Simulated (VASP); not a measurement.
# Ta2Se (P4/nmm) in VASP: notebook, part 2 of 2

VASP 6.6.1. The steps go on from the part before.

## Step 4: Single point, PBEsol

The input, INCAR:

```
  PREC = Accurate
  ENCUT = 500
  EDIFF = 1E-6
  ISMEAR = 0
  SIGMA = 0.1
  LREAL = F
  LASPH = T
  NELM = 120
  ALGO = Normal
  ISIF = 2
  LWAVE = F
  LCHARG = F
  GGA = PS
  NBANDS = 37
  GGA_COMPAT = F
```

The input, KPOINTS:

```
Automatic mesh
0
Gamma
  4 4 2
```

The input, POSCAR:

```
Ta2Se
1.0
    3.3750000000      0.0000000000      0.0000000000
    0.0000000000      3.3750000000      0.0000000000
    0.0000000000      0.0000000000      9.8320000000
Ta Se
4 2
Direct
    0.5000000000      0.0000000000      0.7553000000
    0.0000000000      0.5000000000      0.2447000000
    0.5000000000      0.0000000000      0.0776000000
    0.0000000000      0.5000000000      0.9224000000
    0.5000000000      0.0000000000      0.3665000000
    0.0000000000      0.5000000000      0.6335000000
```

Potentials or basis: VASP PAW PBE potentials, release 64 (Ta_pv, Se).

The run is started by

```console
$ cat potpaw_PBE.64/Ta_pv/POTCAR potpaw_PBE.64/Se/POTCAR > POTCAR
$ mpirun -np 1 vasp_std > vasp.out
```

OUTCAR:

```text
PREC = Accurate
   ENCUT = 500
   EDIFF = 1E-6
   ISMEAR = 0
   LREAL = F
   LASPH = T
   NELM = 120
   ISIF = 2
   GGA = PS

 ion  position               nearest neighbor table
   1  0.500  0.000  0.755-   6 2.67   6 2.67   6 2.67   6 2.67   4 2.90   4 2.90   4 2.90   4 2.90
                             3 3.17
   2  0.000  0.500  0.245-   5 2.67   5 2.67   5 2.67   5 2.67   3 2.90   3 2.90   3 2.90   3 2.90
                             4 3.17
   3  0.500  0.000  0.078-   4 2.83   4 2.83   4 2.83   4 2.83   5 2.84   2 2.90   2 2.90   2 2.90
                             2 2.90   1 3.17
   4  0.000  0.500  0.922-   3 2.83   3 2.83   3 2.83   3 2.83   6 2.84   1 2.90   1 2.90   1 2.90
                             1 2.90   2 3.17
   5  0.500  0.000  0.367-   2 2.67   2 2.67   2 2.67   2 2.67   3 2.84
   6  0.000  0.500  0.633-   1 2.67   1 2.67   1 2.67   1 2.67   4 2.84

  LATTYP: Found a simple tetragonal cell.
 ALAT       =     3.3750000000
 C/A-ratio  =     2.9131851852

  Lattice vectors:

 A1 = (   3.3750000000,   0.0000000000,   0.0000000000)
 A2 = (   0.0000000000,   3.3750000000,   0.0000000000)
 A3 = (   0.0000000000,   0.0000000000,   9.8320000000)

Analysis of symmetry for initial positions (statically):
=====================================================================
 Subroutine PRICEL returns:
 Original cell was already a primitive cell.

 Routine SETGRP: Setting up the symmetry group for a
 simple tetragonal supercell.

 Subroutine GETGRP returns: Found 16 space group operations
 (whereof  8 operations were pure point group operations)
 out of a pool of 16 trial point group operations.

The static configuration has the point symmetry D_2d.
 The point group associated with its full space group is D_4h.

Analysis of symmetry for dynamics (positions and initial velocities):
=====================================================================
 Subroutine PRICEL returns:
 Original cell was already a primitive cell.

 Routine SETGRP: Setting up the symmetry group for a
[... 125 lines left out ...]
  Thomas-Fermi vector in A             =   2.430661
   LORBIT       =      0    0 simple, 1 ext, 2 COOP (PROOUT), +10 PAW based schemes
   GGA     = PS    functional components
   LHFCALC =     F    Hartree Fock is set to
   AEXX    =    0.0000 exact exchange contribution
   IVDW    =     0    specifies the selected vdW correction
   LEPSILON=     F    determine dielectric tensor
   LRPA    =     F    only Hartree local field effects (RPA)
 non-spin polarized calculation
 Gauss-broadening in eV      SIGMA  =   0.10
  energy-cutoff  :      500.00
  volume of cell :      111.99
 maximum number of plane-waves:      2872
 NGX is ok and might be reduce to    28
   NGX = 13   NGY = 13   NGZ = 35

 number of electron      56.0000002 magnetization

 Free energy of the ion-electron system (eV)
  ---------------------------------------------------
  ext. energy  EPLUGINS =         0.00000000
  ---------------------------------------------------
  free energy    TOTEN  =       -60.68987102 eV

  energy without entropy =      -60.67292082  energy(sigma->0) =      -60.68139592

 E-fermi :   6.3250     XC(G=0): -11.9262

 val. band max:        6.1279273459   @ k =   0.0000   0.0000   0.5000
 cond. band min:       6.3269655553   @ k =   0.2500   0.2500   0.5000
 fundamental gap:      0.1990382094
 Fermi energy:         6.3249678691

 k-point     1 :       0.0000    0.0000    0.0000
  band No.  band energies     occupation
      1     -28.6406      2.00000
      2     -28.6406      2.00000
      3     -28.6189      2.00000
      4     -28.6189      2.00000
      5     -28.6062      2.00000
      6     -28.5603      2.00000
[... 469 lines left out ...]
     36       9.5654      0.00000
     37      10.1014      0.00000

------------------------ aborting loop because EDIFF is reached ----------------------------------------

  FORCE on cell =-STRESS in cart. coord.  units (eV):
  Direction    XX          YY          ZZ          XY          YZ          ZX
  --------------------------------------------------------------------------------------
  -------------------------------------------------------------------------------------
  Total       -2.1366056     -2.1366056     -0.6596637      0.0000000      0.0000000      0.0000000
  in kB      -30.5664871    -30.5664871     -9.4372132      0.0000000      0.0000000      0.0000000
  external PRESSURE =     -23.5233958 kB  Pullay stress =       0.0000000 kB

 VOLUME and BASIS-vectors are now :
 -----------------------------------------------------------------------------
  energy-cutoff  :      500.00
  volume of cell :      111.99
      direct lattice vectors                 reciprocal lattice vectors
     3.375000000  0.000000000  0.000000000     0.296296296  0.000000000  0.000000000
     0.000000000  3.375000000  0.000000000     0.000000000  0.296296296  0.000000000
     0.000000000  0.000000000  9.832000000     0.000000000  0.000000000  0.101708706

 POSITION                                       TOTAL-FORCE (eV/Angst)
 -----------------------------------------------------------------------------------
      1.68750      0.00000      7.42611        -0.000000      0.000000     -0.028977
      0.00000      1.68750      2.40589         0.000000      0.000000      0.028977
      1.68750      0.00000      0.76296        -0.000000      0.000000     -0.170164
      0.00000      1.68750      9.06904        -0.000000      0.000000      0.170164
      1.68750      0.00000      3.60343        -0.000000      0.000000     -0.092121
      0.00000      1.68750      6.22857        -0.000000     -0.000000      0.092121
 -----------------------------------------------------------------------------------
    total drift:                                0.000000      0.000000      0.000000

  FREE ENERGIE OF THE ION-ELECTRON SYSTEM (eV)
  ---------------------------------------------------
  free  energy   TOTEN  =       -60.6898710166 eV

  energy  without entropy=      -60.6729208185  energy(sigma->0) =      -60.68139592
```

OSZICAR:

```text
N       E                     dE             d eps       ncg     rms          rms(c)
DAV:   1     0.496646330724E+03    0.49665E+03   -0.29491E+04   888   0.146E+03
DAV:   2    -0.395488562237E+02   -0.53620E+03   -0.52364E+03  1004   0.417E+02
DAV:   3    -0.642490584667E+02   -0.24700E+02   -0.24242E+02  1147   0.793E+01
DAV:   4    -0.647674023539E+02   -0.51834E+00   -0.51426E+00  1144   0.110E+01
DAV:   5    -0.647795597275E+02   -0.12157E-01   -0.12147E-01  1150   0.136E+00    0.296E+01
DAV:   6    -0.620747905774E+02    0.27048E+01   -0.22877E+01  1185   0.277E+01    0.143E+01
DAV:   7    -0.616542049529E+02    0.42059E+00   -0.16350E+01  1160   0.151E+01    0.860E+00
DAV:   8    -0.606777966329E+02    0.97641E+00   -0.42256E+00  1146   0.118E+01    0.108E+00
DAV:   9    -0.606916302205E+02   -0.13834E-01   -0.26228E-01  1099   0.266E+00    0.627E-01
DAV:  10    -0.606903860511E+02    0.12442E-02   -0.14418E-02  1176   0.624E-01    0.193E-01
DAV:  11    -0.606899007249E+02    0.48533E-03   -0.37147E-03  1176   0.301E-01    0.718E-02
DAV:  12    -0.606898776594E+02    0.23066E-04   -0.47594E-04  1142   0.123E-01    0.243E-02
DAV:  13    -0.606898727440E+02    0.49154E-05   -0.99067E-05  1144   0.488E-02    0.122E-02
DAV:  14    -0.606898715739E+02    0.11701E-05   -0.14982E-05  1038   0.207E-02    0.403E-03
DAV:  15    -0.606898710166E+02    0.55731E-06   -0.26550E-06   880   0.843E-03
   1 F= -.60689871E+02 E0= -.60681396E+02  d E =-.169502E-01
```

stdout:

```text
POSCAR found type information on POSCAR TaSe
 POSCAR found :  2 types and       6 ions
 scaLAPACK will be used
 -----------------------------------------------------------------------------
|                                                                             |
|                                                                             |
|     You enforced a specific xc type in the INCAR file but a different       |
|     I HOPE YOU KNOW WHAT YOU ARE DOING!                                     |
|                                                                             |
 -----------------------------------------------------------------------------

 LDA part: xc-table for (Slater+PW92), standard interpolation
 POSCAR, INCAR and KPOINTS ok, starting setup
 FFT: planning ... GRIDC
 FFT: planning ... GRID_SOFT
 FFT: planning ... GRID
 WAVECAR not read
 entering main loop
```

Wall time 74 s (1 thread of Intel Xeon 8481C, shared host); peak memory 0.23 GiB.

What came out:

```yaml
Free_energy: -60.6899 eV
Pressure: -2.4 GPa
Largest_force: 0.170 eV/Å
Band_gap_on_the_k_mesh: zero (bands 28 and 29 overlap by 0.10 eV)
```

Forces in eV/Å, atoms in the order of the input:
```
Ta   0.000  0.000 -0.029
Ta   0.000  0.000  0.029
Ta   0.000  0.000 -0.170
Ta   0.000  0.000  0.170
Se   0.000  0.000 -0.092
Se   0.000  0.000  0.092
```

Caveat: the k points lie up to 0.47 Å⁻¹ apart; the PAW data sets were made with another functional, which shifts forces and pressure a little; spin-orbit coupling is left out, which moves the levels of the heavy elements.

## Step 5: Overview

```tsv
k mesh	gap on the mesh (eV)	pressure (GPa)	largest force (eV/Å)
3 × 3 × 1	none	-1.8	0.76
5 × 5 × 2	none	-2.7	0.18
4 × 4 × 2	none	-2.4	0.17
```

Alike in all rows: task single point; level PBEsol; potentials or basis VASP PAW PBE potentials, release 64 (Ta_pv, Se); no spin polarisation; cell as given; cutoff (eV) 500; smearing gaussian 0.1 eV.

Caveats: all runs use coarse meshes; the PAW data sets were made with another functional, which shifts forces and pressure a little; spin-orbit coupling is left out, which moves the levels of the heavy elements.

Absolute energies hang on the potentials; compare differences alone.

The gap in the log of VASP goes by the Fermi energy; the results here count the filled bands.